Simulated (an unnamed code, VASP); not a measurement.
# HgSe: VASP beside the unnamed code

Wanted: the spread between two codes on one cell, functional and k mesh. The cell comes out of the VASP series on this material, whose earlier steps may have relaxed, scaled or displaced it; both programs get it as it stands.

Method: plane waves, with VASP 6.6.1 beside it; band structure at HSE06, in the unnamed code.

### 1. The structure

It takes space group F-43m (No. 216, cubic). The conventional cell has a = 6.078 Å, b = 6.078 Å, c = 6.078 Å, α = 90.00°, β = 90.00°, γ = 90.00°. Nearest to Hg lie 4 Se at 2.63 Å. Nearest to Se lie 4 Hg at 2.63 Å. Farther neighbours and most contacts between anions are not listed.

As a file:

```
Hg Se
1.0
     0.00000    3.03900    3.03900
     3.03900    0.00000    3.03900
     3.03900    3.03900    0.00000
Hg Se
1 1
Cartesian
  0.0000 0.0000 0.0000
  1.5195 1.5195 1.5195
```

### 2. VASP: band structure, HSE06

Levels along a path test the potential and the projectors away from the mesh points.

Lines of VASP's logs that name or quote its potential files are left out.

The input, INCAR:

```
SYSTEM = HgSe
PREC = Accurate
ENCUT = 400
EDIFF = 1E-06
NELM = 100
ISMEAR = 0
SIGMA = 0.02
LREAL = .FALSE.
ALGO = Normal
LHFCALC = .TRUE.
AEXX = 0.25
GGA = PE
HFSCREEN = 0.2
LASPH = .TRUE.
NBANDS = 15
PRECFOCK = Fast
LORBIT = 11
LWAVE = .FALSE.
LCHARG = .FALSE.
KPAR = 4
ISIF = 2
```

The input, POSCAR:

```
HgSe
1.0
    0.0000000000      3.0390000000      3.0390000000
    3.0390000000      0.0000000000      3.0390000000
    3.0390000000      3.0390000000      0.0000000000
Hg Se
1 1
Direct
    0.0000000000      0.0000000000      0.0000000000
    0.2500000000      0.2500000000      0.2500000000
```

The input, KPOINTS:

```
Automatic mesh
0
Gamma
4 4 4
0 0 0
```

The input, KPOINTS_OPT:

```
Line mode
8
Line-mode
Reciprocal
  0.00000000   0.00000000   0.00000000 GAMMA
  0.50000000   0.00000000   0.50000000 X

  0.50000000   0.00000000   0.50000000 X
  0.50000000   0.25000000   0.75000000 W

  0.50000000   0.25000000   0.75000000 W
  0.37500000   0.37500000   0.75000000 K

  0.37500000   0.37500000   0.75000000 K
  0.00000000   0.00000000   0.00000000 GAMMA

  0.00000000   0.00000000   0.00000000 GAMMA
  0.50000000   0.50000000   0.50000000 L

  0.50000000   0.50000000   0.50000000 L
  0.62500000   0.25000000   0.62500000 U

  0.62500000   0.25000000   0.62500000 U
  0.50000000   0.25000000   0.75000000 W

  0.50000000   0.25000000   0.75000000 W
  0.50000000   0.50000000   0.50000000 L

  0.50000000   0.50000000   0.50000000 L
  0.37500000   0.37500000   0.75000000 K

  0.62500000   0.25000000   0.62500000 U
  0.50000000   0.00000000   0.50000000 X
```

PAW data sets: Hg and Se (PBE family, release 64).

On the command line:

```console
$ mpirun -np 4 vasp_std
```

Numbers of over 12 decimals in the logs are rounded to 6 here.

Output:

```text
[banner, memory and clock lines left out]
running    4 mpi-ranks, on    1 nodes
 distrk:  each k-point on    1 cores,    4 groups
 distr:  one band on    1 cores,    1 groups

 POSCAR found type information on POSCAR HgSe
 POSCAR found :  2 types and       2 ions
 LDA part: xc-table for (Slater+PW92), standard interpolation
 found WAVECAR, reading the header
 POSCAR, INCAR and KPOINTS ok, starting setup
 FFT: planning ... GRIDC
 FFT: planning ... GRID_SOFT
 FFT: planning ... GRID
 reading WAVECAR
 the WAVECAR file was read successfully
 initial charge from wavefunction
 entering main loop
       N       E                     dE             d eps       ncg     rms          rms(c)
DAV:   1    -0.520766551155E+01   -0.52077E+01   -0.45162E-01   240   0.780E+00    0.254E+00
DAV:   2    -0.521081055168E+01   -0.31450E-02   -0.47686E-02   268   0.243E+00    0.143E+00
DAV:   3    -0.520947195253E+01    0.13386E-02   -0.43515E-03   268   0.752E-01    0.877E-01
DAV:   4    -0.520913725274E+01    0.33470E-03   -0.43802E-04   268   0.194E-01    0.518E-01
DAV:   5    -0.520903604177E+01    0.10121E-03   -0.69958E-05   268   0.690E-02    0.306E-01
DAV:   6    -0.520901219609E+01    0.23846E-04   -0.20507E-05   268   0.370E-02    0.180E-01
DAV:   7    -0.520900993073E+01    0.22654E-05   -0.38080E-06   254   0.174E-02    0.106E-01
DAV:   8    -0.520901950046E+01   -0.95697E-05   -0.14381E-06   247   0.989E-03    0.625E-02
DAV:   9    -0.520904153262E+01   -0.22032E-04   -0.68510E-07   162   0.622E-03    0.378E-02
DAV:  10    -0.520908494108E+01   -0.43408E-04   -0.67591E-07   141   0.559E-03    0.268E-02
DAV:  11    -0.520916619992E+01   -0.81259E-04   -0.16590E-06   155   0.762E-03    0.312E-02
DAV:  12    -0.520930237507E+01   -0.13618E-03   -0.57834E-06   268   0.135E-02    0.472E-02
DAV:  13    -0.520944244551E+01   -0.14007E-03   -0.15804E-05   282   0.217E-02    0.587E-02
DAV:  14    -0.520945180867E+01   -0.93632E-05   -0.23742E-05   289   0.270E-02    0.476E-02
[...]
DAV:  32    -0.521070135638E+01    0.40911E-04   -0.85995E-07   183   0.538E-03    0.370E-03
DAV:  33    -0.521067012571E+01    0.31231E-04   -0.59531E-07   148   0.370E-03    0.168E-03
DAV:  34    -0.521064744701E+01    0.22679E-04   -0.46618E-07   155   0.239E-03    0.164E-03
DAV:  35    -0.521063188156E+01    0.15565E-04   -0.41557E-07   148   0.159E-03    0.245E-03
DAV:  36    -0.521062191049E+01    0.99711E-05   -0.39634E-07   155   0.131E-03    0.297E-03
DAV:  37    -0.521061620499E+01    0.57055E-05   -0.39235E-07   155   0.137E-03    0.316E-03
DAV:  38    -0.521061355279E+01    0.26522E-05   -0.38994E-07   155   0.151E-03    0.307E-03
DAV:  39    -0.521061298632E+01    0.56648E-06   -0.38117E-07   148   0.155E-03
   1 F= -.52106130E+01 E0= -.52106061E+01  d E =-.138692E-04
 Start KPOINTS_OPT (optional k-point list driver)
k-point batch [1-8\80]
       N       E                     dE             ncg
DAV:   1     0.155613549125E+03   -0.19170E+04      248
DAV:   2    -0.722044898197E+03   -0.87766E+03      261
DAV:   3    -0.764637204783E+03   -0.42592E+02      296
DAV:   4    -0.765151823247E+03   -0.51462E+00      310
DAV:   5    -0.765154166075E+03   -0.23428E-02      303
DAV:   6    -0.765154181264E+03   -0.15189E-04      289
DAV:   7    -0.765154181503E+03   -0.23921E-06      248
[...]
k-point batch [73-80\80]
       N       E                     dE             ncg
DAV:   1     0.129499982542E+03   -0.39597E+04      240
DAV:   2    -0.778533134375E+03   -0.90803E+03      275
DAV:   3    -0.819848108866E+03   -0.41315E+02      310
DAV:   4    -0.820276789908E+03   -0.42868E+00      324
DAV:   5    -0.820278827541E+03   -0.20376E-02      296
DAV:   6    -0.820278837485E+03   -0.99436E-05      296
DAV:   7    -0.820278837571E+03   -0.85900E-07      232
```

From OUTCAR (step 2):

```text
ion  position               nearest neighbor table
   1  0.000  0.000  0.000-   2 2.63   2 2.63   2 2.63   2 2.63
   2  0.250  0.250  0.250-   1 2.63   1 2.63   1 2.63   1 2.63

  LATTYP: Found a face centered cubic cell.
 ALAT       =     6.0780000000

 Subroutine GETGRP returns: Found 24 space group operations
 (whereof 24 operations were pure point group operations)

The static configuration has the point symmetry T_d .

 Found      8 irreducible k-points:

   k-points           NKPTS =      8   k-points in BZ     NKDIM =     64   number of bands    NBANDS=     15

   dimension x,y,z NGX =    28 NGY =   28 NGZ =   28
   dimension x,y,z NGXF=    56 NGYF=   56 NGZF=   56

   ENCUT  =  400.0 eV  29.40 Ry    5.42 a.u.   7.01  7.01  7.01*2*pi/ulx,y,z

   NELECT =      18.0000    total number of electrons

 k-points in reciprocal lattice and weights: Automatic mesh
   0.00000000  0.00000000  0.00000000       0.016
   0.25000000  0.00000000  0.00000000       0.125
   0.50000000  0.00000000  0.00000000       0.062
   0.25000000  0.25000000  0.00000000       0.094
   0.50000000  0.25000000  0.00000000       0.375
  -0.25000000  0.25000000  0.00000000       0.188
   0.50000000  0.50000000  0.00000000       0.047
  -0.25000000  0.50000000  0.25000000       0.094

  exchange ACFDT corr.  =         0.00000000  see jH, gK, PRB 81, 115126

 average (electrostatic) potential at core
       1 -36.0157       2 -52.7638

 E-fermi :   1.2497

 k-point     1 :       0.0000    0.0000    0.0000
  band No.  band energies     occupation
    ...
      5      -6.2266      2.00000
      6      -6.2260      2.00000
      7       1.0568      2.00000
      8       1.2036      1.99888
      9       1.2131      1.99036
     10       1.2857      0.01075
     11       7.6630      0.00000
     12       7.6641      0.00000
     13       7.6662      0.00000
     14      10.8703      0.00000
    ...

 k-point     2 :       0.2500    0.0000    0.0000
  band No.  band energies     occupation
    ...
      5      -6.2244      2.00000
      6      -6.2232      2.00000
      7      -2.2031      2.00000
      8       0.6528      2.00000
      9       0.6750      2.00000
     10       3.1160      0.00000
     11       7.5625      0.00000
     12       8.3124      0.00000
     13       8.3129      0.00000
     14      11.8319      0.00000
    ...

 k-point     3 :       0.5000    0.0000    0.0000
  band No.  band energies     occupation
    ...
      5      -6.1800      2.00000
      6      -5.8611      2.00000
      7      -4.6807      2.00000
      8       0.1545      2.00000
      9       0.1646      2.00000
     10       3.2084      0.00000
     11       8.4482      0.00000
     12       8.4500      0.00000
     13       9.3092      0.00000
     14      11.5508      0.00000
    ...

  Total        1.1764369      1.1764369      1.1764369     -0.0000000     -0.0000000      0.0000000
  in kB       33.5781769     33.5781769     33.5781769     -0.0000000     -0.0000000      0.0000000
  external PRESSURE =      33.5781769 kB  Pullay stress =       0.0000000 kB

  energy-cutoff  :      400.00
  volume of cell :       56.13
      direct lattice vectors                 reciprocal lattice vectors
     0.000000000  3.039000000  3.039000000    -0.164527805  0.164527805  0.164527805
     3.039000000  0.000000000  3.039000000     0.164527805 -0.164527805  0.164527805
     3.039000000  3.039000000  0.000000000     0.164527805  0.164527805 -0.164527805

 POSITION                                       TOTAL-FORCE (eV/Angst)
 -----------------------------------------------------------------------------------
      0.00000      0.00000      0.00000         0.000000      0.000000      0.000000
      1.51950      1.51950      1.51950        -0.000000     -0.000000     -0.000000
 -----------------------------------------------------------------------------------
    total drift:                                0.020976      0.048909      0.022256

  FREE ENERGIE OF THE ION-ELECTRON SYSTEM (eV)
  ---------------------------------------------------
  free  energy   TOTEN  =        -5.2106129863 eV

  energy  without entropy=       -5.2105991171  energy(sigma->0) =       -5.21060605

 total charge
# of ion       s       p       d       tot
------------------------------------------
    1        0.666   0.418   9.427  10.511
    2        1.466   2.382   0.033   3.882
--------------------------------------------------
tot          2.132   2.800   9.460  14.393

[... 3 further parts left out ...]
```

The k-mesh is coarse for exact exchange; levels may shift by about 0.1 eV on a finer one.

(Part 1 of 2 ends here.)

[Lines on the potential files, build, host, timing and source positions are cut from VASP's logs without a mark.]

[Logs are printed without paths, hosts, clocks, repeated set-up lines and the standing remarks that a program may print on its own settings, such as how far it seeks lower states.]

[Hosts, paths, dates, database ids (printed as entryN), source tags and the programs' standing remarks are cut or masked in the printed files.]
